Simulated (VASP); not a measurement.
# CaSe: convergence, surface energy

CaSe, slab, 8 atoms in the cell. PBE; PAW potentials Se, Ca_sv (PBE set). VASP 6.6.1.

Wanted: surface energy, atoms not relaxed within 0.02 J/m²; face levels within 0.04 eV.

Crystal: CaSe, Fm-3m; Face: (1 0 0); Starting cell: bulk cell relaxed first with the same functional.

Face levels: vacuum level at each face, counted from the middle of the gap.

The series start from vacuum (Å): 12; k spacing (1/Å): 0.35; Smearing SIGMA (eV): 0.05; Cutoff ENCUT (eV): 340; PREC: Accurate; ALGO: Normal; atomic planes: 3. Each series keeps the choices made before it, and each single choice may use up half of a tolerance. Times cover all steps of a run.

## Vacuum (Å)

| Vacuum (Å) | Surface energy, atoms not relaxed (J/m²) | Face levels, largest deviation (eV) | Time (s) |
|---|---|---|---|
| 7 | 0.397 | 0.041 | 21 |
| 9 | 0.393 | 0.008 | 23 |
| 12 | 0.392 | 0.000 | 29 |
| 20 (reference) | 0.392 | 0.000 | 44 |

Chosen: 9, the loosest value from which every tighter one stays within half of the tolerance.

## k spacing (1/Å)

| k spacing (1/Å) | Surface energy, atoms not relaxed (J/m²) | Face levels, largest deviation (eV) | Time (s) |
|---|---|---|---|
| 0.6 | 0.397 | 0.016 | 10 |
| 0.45 | 0.394 | 0.004 | 18 |
| 0.35 | 0.393 | 0.001 | 23 |
| 0.2 (reference) | 0.392 | 0.000 | 35 |

Chosen: 0.6.

## Smearing SIGMA (eV)

| Smearing SIGMA (eV) | Surface energy, atoms not relaxed (J/m²) | Face levels, largest deviation (eV) | Time (s) |
|---|---|---|---|
| 0.2 | 0.397 | 0.000 | 10 |
| 0.1 | 0.397 | 0.000 | 10 |
| 0.05 | 0.397 | 0.000 | 10 |
| 0.02 (reference) | 0.397 | 0.000 | 11 |

Chosen: 0.2.

These runs use the 3 × 3 × 1 mesh.

## Cutoff ENCUT (eV)

| Cutoff ENCUT (eV) | Surface energy, atoms not relaxed (J/m²) | Face levels, largest deviation (eV) | Time (s) |
|---|---|---|---|
| 260 | 0.397 | 0.000 | 7.5 |
| 300 | 0.397 | 0.000 | 7.4 |
| 340 | 0.397 | 0.000 | 10 |
| 480 (reference) | 0.397 | 0.000 | 11 |

Chosen: 260.

## PREC

| PREC | Surface energy, atoms not relaxed (J/m²) | Face levels, largest deviation (eV) | Time (s) |
|---|---|---|---|
| Accurate | 0.397 | 0.000 | 7.5 |
| Normal | 0.398 | 0.000 | 5.6 |

Chosen: Accurate; no other choice that stays within half of the tolerance saves 30 % of the time.

## ALGO

| ALGO | Surface energy, atoms not relaxed (J/m²) | Face levels, largest deviation (eV) | Time (s) |
|---|---|---|---|
| Normal | 0.397 | 0.000 | 7.5 |
| Fast | 0.397 | 0.001 | 10 |
| All | 0.397 | 0.000 | 17 |

Chosen: Normal.

## Atomic planes

| Atomic planes | Surface energy, atoms not relaxed (J/m²) | Face levels, largest deviation (eV) | Time (s) |
|---|---|---|---|
| 2 | 0.394 | 0.076 | 5.6 |
| 3 | 0.397 | 0.031 | 7.5 |
| 4 | 0.396 | 0.018 | 8.6 |
| 7 (reference) | 0.396 | 0.000 | 20 |

Chosen: 4.

## All choices together

| Input | Surface energy, atoms not relaxed (J/m²) | Face levels, largest deviation (eV) | Time (s) |
|---|---|---|---|
| program defaults, 7 A of vacuum, k spacing 0.5 1/A (naive) | 0.402 | 0.077 | 3.2 |
| chosen settings | 0.396 | 0.030 | 8.6 |
| reference settings throughout | 0.390 | 0.000 | 437 |

The tolerance is met.

Values of the reference run: Face levels: 3.255, 3.255 eV.

## The input

INCAR.step1:
```
SYSTEM = CaSe
  PREC = Accurate
  ENCUT = 260
  EDIFF = 1E-6
  ISMEAR = 0
  SIGMA = 0.2
  LREAL = .False.
  LASPH = .True.
  ALGO = Normal
  NELM = 120
  LWAVE = .False.
  LCHARG = .False.
  GGA = PE
  KPAR = 4
```

INCAR.step2, as INCAR.step1 but for:
```
- EDIFF = 1E-6
- KPAR = 4
+ EDIFF = 1E-7
+ LVHAR = .True.
+ LVACPOTAV = .True.
+ LDIPOL = .True.
+ IDIPOL = 3
+ DIPOL = 0.5 0.5 0.5
+ AMIN = 0.01
```

KPOINTS.step1:
```
Automatic mesh
0
Gamma
  3 3 18
  0 0 0
```

KPOINTS.step2:
```
Automatic mesh
0
Gamma
  3 3 1
  0 0 0
```

POSCAR.step1:
```
CaSe
1.0
    4.2171376350      0.0000000000      0.0000000000
    0.0000000000      4.2171376350      0.0000000000
    2.1085688175      2.1085688175      2.9819666189
Se Ca
1 1
Direct
    0.5000000000      0.5000000000      0.0000000000
    0.0000000000      0.0000000000      0.0000000000
```

POSCAR.step2:
```
CaSe
1.0
    4.2171376350      0.0000000000      0.0000000000
    0.0000000000      4.2171376350      0.0000000000
    0.0000000000      0.0000000000     17.9458998575
Se Ca
4 4
Direct
    0.7500000000      0.7500000000      0.2507536560
    0.2500000000      0.2500000000      0.4169178853
    0.7500000000      0.7500000000      0.5830821147
    0.2500000000      0.2500000000      0.7492463440
    0.2500000000      0.2500000000      0.2507536560
    0.7500000000      0.7500000000      0.4169178853
    0.2500000000      0.2500000000      0.5830821147
    0.7500000000      0.7500000000      0.7492463440
```

Commands (each step's output is kept before the next begins):
```
cat potpaw_PBE.64/Se/POTCAR potpaw_PBE.64/Ca_sv/POTCAR > POTCAR
cp INCAR.step1 INCAR
cp KPOINTS.step1 KPOINTS
cp POSCAR.step1 POSCAR
mpirun -np 4 vasp_std > vasp.out
rm WAVECAR CHG
cp INCAR.step2 INCAR
cp KPOINTS.step2 KPOINTS
cp POSCAR.step2 POSCAR
mpirun -np 4 vasp_std > vasp.out
```

Limits: The face is cut as in the bulk; no reconstruction is tried; the program found no field-free region, so the vacuum level is rough; the atoms keep their starting positions, so the number serves for convergence, not as the relaxed result.

The chosen input took VASP 6.6.1 8.6 s on 4 cores (Intel Xeon 6975P-C (Granite Rapids)), a shared host.

## An input that fails: one k point in the plane

It runs to its end, but against the unchanged starting input it is off by 0.096 J/m² in the surface energy, atoms not relaxed, 0.649 eV in the face levels.

k mesh: 5 × 5 × 1 becomes 1 × 1 × 1.

Changes against the starting input:
```
(step 2)
- KPAR = 4
```
